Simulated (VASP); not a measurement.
# Ta2O5 (C2) in VASP: further runs

Runs on Ta2O5. Level: r2SCAN. Tasks: single point.

Everything below comes from runs of VASP 6.6.1. Logs are shortened: lines on timing, memory, paths and dates and some standing lists are left out, and cuts for length are marked.

**1. The cell of the first run**

It takes space group C2 (No. 5, monoclinic). Conventional cell: a = 6.028 Å, b = 5.129 Å, c = 5.768 Å, α = 90.00°, β = 118.22°, γ = 90.00°. Ta (site symmetry 1) has 7 O at 1.90 to 2.33 Å within 2.5 Å. Within 2.6 Å of O (site symmetry 1) lie 3 Ta at 1.92 to 2.33 Å and 5 O at 2.28 to 2.53 Å. Within 2.7 Å of O (site symmetry 1) lie 2 Ta at 1.90 to 2.00 Å and 6 O at 2.33 to 2.69 Å. Within 2.8 Å of O (site symmetry 2) lie 4 Ta at 2.15 to 2.33 Å and 6 O at 2.32 to 2.56 Å.

**2. Single point, r2SCAN (atoms displaced along a vibrational mode)**

POSCAR

```
Ta2O5
1.0
    3.0140615553     -2.5646497160      0.0080547645
    3.0140615553      2.5646497160      0.0080547645
   -2.7406136253      0.0000000000      5.0749196123
Ta O
2 5
Direct
    0.2293901928      0.1554342759      0.2971899602
    0.8445657241      0.7706098072      0.7028100398
    0.6346749186      0.2208324848      0.6501382806
    0.2453831958      0.1003404359      0.9606127395
    0.2718013090      0.7281986910      0.5000000000
    0.8996595641      0.7546168042      0.0393872605
    0.7791675152      0.3653250814      0.3498617194
```

INCAR.step1

```
SYSTEM = Ta2O5
ALGO = Normal ; EDIFF = 1E-4
ENCUT = 520 ; GGA = PE
ISMEAR = 0 ; LASPH = .True.
LCHARG = .False. ; LREAL = .False.
LWAVE = .True. ; NBANDS = 35
NELM = 100 ; PREC = Accurate
SIGMA = 0.05
```

INCAR.step2

```
SYSTEM = Ta2O5
ALGO = Normal ; EDIFF = 1E-6
ENCUT = 520 ; ISIF = 2
ISMEAR = 0 ; ISTART = 1
LASPH = .True. ; LCHARG = .False.
LMIXTAU = .True. ; LREAL = .False.
LWAVE = .False. ; METAGGA = R2SCAN
NBANDS = 35 ; NELM = 100
PREC = Accurate ; SIGMA = 0.05
```

KPOINTS

```
k-points
0
Gamma
  6 6 6
  0 0 0
```

Potentials or basis: VASP PAW PBE potentials, release 64 (Ta_pv, O).

The run is started by

```sh
$ cat potpaw_PBE.64/Ta_pv/POTCAR potpaw_PBE.64/O/POTCAR > POTCAR
$ cp INCAR.step1 INCAR
$ mpirun -np 1 vasp_std > vasp.out
$ cp INCAR.step2 INCAR
$ mpirun -np 1 vasp_std > vasp.out
```

OUTCAR:

```text
SYSTEM = Ta2O5
   EDIFF = 1E-6
   ENCUT = 520
   ISIF = 2
   ISMEAR = 0
   ISTART = 1
   LASPH = .True.
   LREAL = .False.
   METAGGA = R2SCAN
   NELM = 100
   PREC = Accurate

 ion  position               nearest neighbor table
   1  0.229  0.155  0.297-   4 1.90   7 1.92   6 2.00   3 2.05   5 2.15   7 2.33   5 2.33   2 3.10
                             2 3.32   2 3.32   2 3.32
   2  0.845  0.771  0.703-   6 1.90   3 1.92   4 2.00   7 2.05   5 2.15   3 2.33   5 2.33   1 3.10
                             1 3.32   1 3.32   1 3.32
   3  0.635  0.221  0.650-   2 1.92   1 2.05   2 2.33
   4  0.245  0.100  0.961-   1 1.90   2 2.00
   5  0.272  0.728  0.500-   2 2.15   1 2.15   2 2.33   1 2.33
   6  0.900  0.755  0.039-   2 1.90   1 2.00
   7  0.779  0.365  0.350-   1 1.92   2 2.05   1 2.33

  LATTYP: Found a base centered monoclinic cell.
 ALAT       =     6.0281446361
 B/A-ratio  =     0.8508918982
 C/A-ratio  =     0.9567867228
 COS(beta)  =    -0.4728168814

  Lattice vectors:

 A1 = (   3.0140615553,  -2.5646497160,   0.0080547645)
 A2 = (   3.0140615553,   2.5646497160,   0.0080547645)
 A3 = (  -2.7406136253,   0.0000000000,   5.0749196123)

Analysis of symmetry for initial positions (statically):
=====================================================================
 Subroutine PRICEL returns:
 Original cell was already a primitive cell.

 Routine SETGRP: Setting up the symmetry group for a
 base centered monoclinic supercell.

 Subroutine GETGRP returns: Found  2 space group operations
 (whereof  2 operations were pure point group operations)
 out of a pool of  4 trial point group operations.

The static configuration has the point symmetry C_2 .

Analysis of symmetry for dynamics (positions and initial velocities):
=====================================================================
 Subroutine PRICEL returns:
 Original cell was already a primitive cell.

 Routine SETGRP: Setting up the symmetry group for a
 base centered monoclinic supercell.

 Subroutine GETGRP returns: Found  2 space group operations
 (whereof  2 operations were pure point group operations)
 out of a pool of  4 trial point group operations.

The dynamic configuration has the point symmetry C_2 .

 Subroutine INISYM returns: Found  2 space group operations
 (whereof  2 operations are pure point group operations),
 and found     1 'primitive' translations

----------------------------------------------------------------------------------------

                                     Primitive cell

  volume of cell :      78.5716

  direct lattice vectors                    reciprocal lattice vectors
     3.014061555 -2.564649716  0.008054765     0.165650051 -0.194958398  0.089456154
     3.014061555  2.564649716  0.008054765     0.165650051  0.194958398  0.089456154
    -2.740613625  0.000000000  5.074919612    -0.000525830  0.000000000  0.196763492

  length of vectors
     3.957532072  3.957532072  5.767648751     0.271018671  0.271018671  0.196764194

  position of ions in fractional coordinates (direct lattice)
     0.229390193  0.155434276  0.297189960
     0.844565724  0.770609807  0.702810040
     0.634674919  0.220832485  0.650138281
     0.245383196  0.100340436  0.960612740
     0.271801309  0.728198691  0.500000000
     0.899659564  0.754616804  0.039387260
     0.779167515  0.365325081  0.349861719

  ion indices of the primitive-cell ions
   primitive index   ion index
                 1           1
                 2           2
                 3           3
                 4           4
                 5           5
                 6           6
                 7           7

----------------------------------------------------------------------------------------

 KPOINTS: k-points

Automatic generation of k-mesh.
 Grid dimensions read from file:
 generate k-points for:    6    6    6

 Generating k-lattice:

  Cartesian coordinates                     Fractional coordinates (reciprocal lattice)
     0.027608342 -0.032493066  0.014909359     0.166666667  0.000000000 -0.000000000
     0.027608342  0.032493066  0.014909359     0.000000000  0.166666667 -0.000000000
    -0.000087638  0.000000000  0.032793915     0.000000000  0.000000000  0.166666667

  Length of vectors
     0.045169778  0.045169778  0.032794032

  Shift w.r.t. Gamma in fractional coordinates (k-lattice)
     0.000000000  0.000000000  0.000000000

 Subroutine IBZKPT returns following result:
 ===========================================

 Found     68 irreducible k-points:

 Following reciprocal coordinates:
            Coordinates               Weight
  0.000000  0.000000  0.000000      1.000000
  0.166667  0.000000  0.000000      4.000000
  0.333333  0.000000  0.000000      4.000000
  0.500000  0.000000  0.000000      2.000000
  0.166667  0.166667  0.000000      2.000000
  0.333333  0.166667  0.000000      4.000000
[... 16 lines left out ...]
 -0.333333  0.166667  0.166667      4.000000
 -0.166667  0.166667  0.166667      4.000000
 [... further k-points ...]
   k-points           NKPTS =     68   k-points in BZ     NKDIM =     68   number of bands    NBANDS=     35
   number of dos      NEDOS =    301   number of ions     NIONS =      7
   total plane-waves  NPLWV =  43200
   dimension x,y,z NGX =    30 NGY =   30 NGZ =   48
   dimension x,y,z NGXF=    60 NGYF=   60 NGZF=   96
   ions per type =               2   5
   NGX,Y,Z   is equivalent  to a cutoff of  12.60, 12.60, 13.84 a.u.
   NGXF,Y,Z  is equivalent  to a cutoff of  25.20, 25.20, 27.67 a.u.
 SYSTEM =  Ta2O5
   PREC   = accura    normal or accurate (medium, high low for compatibility)
   ISTART =      1    job   : 0-new  1-cont  2-samecut
   ICHARG =      0    charge: 1-file 2-atom 10-const
   ISPIN  =      1    spin polarized calculation?
   LNONCOLLINEAR =      F non collinear calculations
   LSORBIT =      F    spin-orbit coupling
   LASPH  =      T    aspherical Exc in radial PAW
   ENCUT  =  520.0 eV  38.22 Ry    6.18 a.u.   7.36  7.36 10.72*2*pi/ulx,y,z
   NELM   =    100;   NELMIN=  2; NELMDL=  0     # of ELM steps
   EDIFF  = 0.1E-05   stopping-criterion for ELM
   LREAL  =      F    real-space projection
   EDIFFG = 0.1E-04   stopping-criterion for IOM
   NSW    =      0    number of steps for IOM
   IBRION =     -1    ionic relax: 0-MD 1-quasi-New 2-CG
   NFREE  =      0    steps in history (QN), initial steepest desc. (CG)
   ISIF   =      2    stress and relaxation
   ISYM   =      2    0-nonsym 1-usesym 2-fastsym
   POTIM  = 0.5000    time-step for ionic-motion
   TEBEG  =    0.0;   TEEND  =   0.0 temperature during run
   PSTRESS=    0.0 pullay stress
   NELECT =      52.0000    total number of electrons
   NUPDOWN=      -1.0000    fix difference up-down
   EMIN   =  10.00;   EMAX   =-10.00  energy-range for DOS
   EFERMI =   0.00;   METHOD = LEGACY
   ISMEAR =     0;   SIGMA  =   0.05  broadening in eV -4-tet -1-fermi 0-gaus
   EFERMI_NEDOS =   21; number of points for ismear=-14 and -15
   IALGO  =     38    algorithm
   IMIX   =      4    mixing-type and parameters
     AMIX     =   0.40;   BMIX     =  1.00
     AMIX_MAG =   1.60;   BMIX_MAG =  1.00
  volume/ion in A,a.u.               =      11.22        75.75
  Fermi-wavevector in a.u.,A,eV,Ry     =   1.426661  2.695998 27.692768  2.035361
  Thomas-Fermi vector in A             =   2.546914
   LORBIT       =      0    0 simple, 1 ext, 2 COOP (PROOUT), +10 PAW based schemes
   METAGGA = R2SCAN    functional components
   LHFCALC =     F    Hartree Fock is set to
   AEXX    =    0.0000 exact exchange contribution
   IVDW    =     0    specifies the selected vdW correction
   LEPSILON=     F    determine dielectric tensor
   LRPA    =     F    only Hartree local field effects (RPA)
 non-spin polarized calculation
 Gauss-broadening in eV      SIGMA  =   0.05
  energy-cutoff  :      520.00
  volume of cell :       78.57
 maximum number of plane-waves:      2136
 NGX is ok and might be reduce to    30
   NGX = 15   NGY = 15   NGZ = 21

 number of electron      51.9999995 magnetization

 Free energy of the ion-electron system (eV)
  ---------------------------------------------------
  ext. energy  EPLUGINS =         0.00000000
  ---------------------------------------------------
  free energy    TOTEN  =      -145.68320053 eV

  energy without entropy =     -145.68320053  energy(sigma->0) =     -145.68320053

 E-fermi :   3.1013     XC(G=0): -12.1108

 val. band max:        2.8021128511   @ k =   0.0000   0.0000   0.0000
 cond. band min:       5.6499491207   @ k =   0.5000   0.0000   0.0000
 fundamental gap:      2.8478362696
 Fermi energy:         3.1013190661

 k-point     1 :       0.0000    0.0000    0.0000
  band No.  band energies     occupation
      1     -33.2971      2.00000
      2     -33.1803      2.00000
      3     -33.0187      2.00000
      4     -32.9789      2.00000
      5     -32.9368      2.00000
      6     -32.7616      2.00000
[... 27 lines left out ...]
     34       9.6658      0.00000
     35      10.7171      0.00000

 k-point     2 :       0.1667    0.0000    0.0000
  band No.  band energies     occupation
      1     -33.2844      2.00000
      2     -33.1825      2.00000
      3     -33.0280      2.00000
      4     -32.9913      2.00000
      5     -32.9313      2.00000
      6     -32.7818      2.00000
[... 27 lines left out ...]
     34       9.8675      0.00000
     35      10.4766      0.00000

 k-point     3 :       0.3333    0.0000    0.0000
  band No.  band energies     occupation
      1     -33.2645      2.00000
      2     -33.1761      2.00000
      3     -33.0481      2.00000
      4     -33.0175      2.00000
      5     -32.9173      2.00000
      6     -32.8274      2.00000
[... 27 lines left out ...]
     34       9.9811      0.00000
     35      10.5371      0.00000
[... 723 lines left out ...]
 k-point    23 :      -0.3333    0.1667    0.1667
  band No.  band energies     occupation
      1     -33.2947      2.00000
      2     -33.1684      2.00000
      3     -33.0819      2.00000
      4     -32.9884      2.00000
      5     -32.9677      2.00000
      6     -32.7701      2.00000
[... 27 lines left out ...]
     34      10.1510      0.00000
     35      10.3667      0.00000

 k-point    24 :      -0.1667    0.1667    0.1667
  band No.  band energies     occupation
      1     -33.2797      2.00000
      2     -33.1713      2.00000
      3     -33.0549      2.00000
      4     -32.9945      2.00000
      5     -32.9393      2.00000
      6     -32.7855      2.00000
[... 27 lines left out ...]
     34      10.1131      0.00000
     35      10.5794      0.00000

 [... further k-points ...]
[... 5 lines left out ...]
  --------------------------------------------------------------------------------------
  -------------------------------------------------------------------------------------
  Total        1.0199846      0.3142195      0.4750271      0.0000000      0.0000000      0.0230834
  in kB       20.7988131      6.4073443      9.6864209      0.0000000      0.0000000      0.4707010
  external PRESSURE =      12.2975261 kB  Pullay stress =       0.0000000 kB

 VOLUME and BASIS-vectors are now :
 -----------------------------------------------------------------------------
  energy-cutoff  :      520.00
  volume of cell :       78.57
      direct lattice vectors                 reciprocal lattice vectors
     3.014061555 -2.564649716  0.008054765     0.165650051 -0.194958398  0.089456154
     3.014061555  2.564649716  0.008054765     0.165650051  0.194958398  0.089456154
    -2.740613625  0.000000000  5.074919612    -0.000525830  0.000000000  0.196763492

 POSITION                                       TOTAL-FORCE (eV/Angst)
 -----------------------------------------------------------------------------------
      0.34540     -0.18967      1.51131        -0.037466     -0.230734     -0.673253
      2.94211     -0.18967      3.57971         0.037466     -0.230734      0.673253
      0.79677     -1.06136      3.30629         0.011139      0.058496     -0.010954
     -1.59064     -0.37198      4.87782         0.233727      0.203115     -0.122390
      1.64375      1.17050      2.54551         0.000000     -0.061754      0.000000
      4.87815     -0.37198      0.21321        -0.233727      0.203115      0.122390
      2.49074     -1.06136      1.78474        -0.011139      0.058496      0.010954
 -----------------------------------------------------------------------------------
    total drift:                               -0.000000     -0.001443      0.000000

  FREE ENERGIE OF THE ION-ELECTRON SYSTEM (eV)
  ---------------------------------------------------
  free  energy   TOTEN  =      -145.6832005259 eV

  energy  without entropy=     -145.6832005259  energy(sigma->0) =     -145.68320053
```

It took 6.8 min on 1 thread of Intel Xeon Platinum 8559C (Emerald Rapids), shared host; peak memory 0.31 GiB.

Results:

```
Free energy            : -145.6832 eV
Pressure               : 1.2 GPa
Largest force          : 0.713 eV/Å
Band gap on the k mesh : 2.85 eV (least direct gap 3.28 eV)
```

Forces in eV/Å, atoms in the order of the input:
```
Ta  -0.037 -0.231 -0.673
Ta   0.037 -0.231  0.673
O    0.011  0.058 -0.011
O    0.234  0.203 -0.122
O    0.000 -0.062  0.000
O   -0.234  0.203  0.122
O   -0.011  0.058  0.011
```

Stress tensor (GPa, compression positive):
```
2.08 0.00 0.05
0.00 0.64 0.00
0.05 0.00 0.97
```

Levels at points of the mesh, in eV from the valence-band top:
```csv
k point,band 23,band 24,band 25,band 26,band 27,band 28,band 29,band 30
"(0.00, 0.00, 0.00)",-1.62,-1.45,-0.88,0.00,4.01,4.28,4.59,5.12
"(0.50, 0.00, 0.00)",-1.55,-0.99,-0.58,-0.54,2.85,4.22,4.48,5.17
"(0.50, 0.50, 0.00)",-1.43,-0.82,-0.32,-0.11,3.17,3.41,4.49,5.27
"(0.00, 0.00, 0.50)",-1.95,-1.11,-0.93,-0.51,4.43,4.54,4.64,5.06
"(0.50, 0.00, 0.50)",-1.61,-1.24,-1.07,-0.35,3.60,4.16,4.63,5.28
"(0.50, 0.50, 0.50)",-1.77,-0.79,-0.64,-0.01,3.27,3.80,3.90,4.84
```

Caveat: the cell differs from its parent crystal (atoms displaced along a vibrational mode); the PAW data sets were made with another functional, which shifts forces and pressure a little; spin-orbit coupling is left out, which moves the levels of the heavy elements. A k mesh can miss the band edges.

(Part 1 of 2 ends here.)
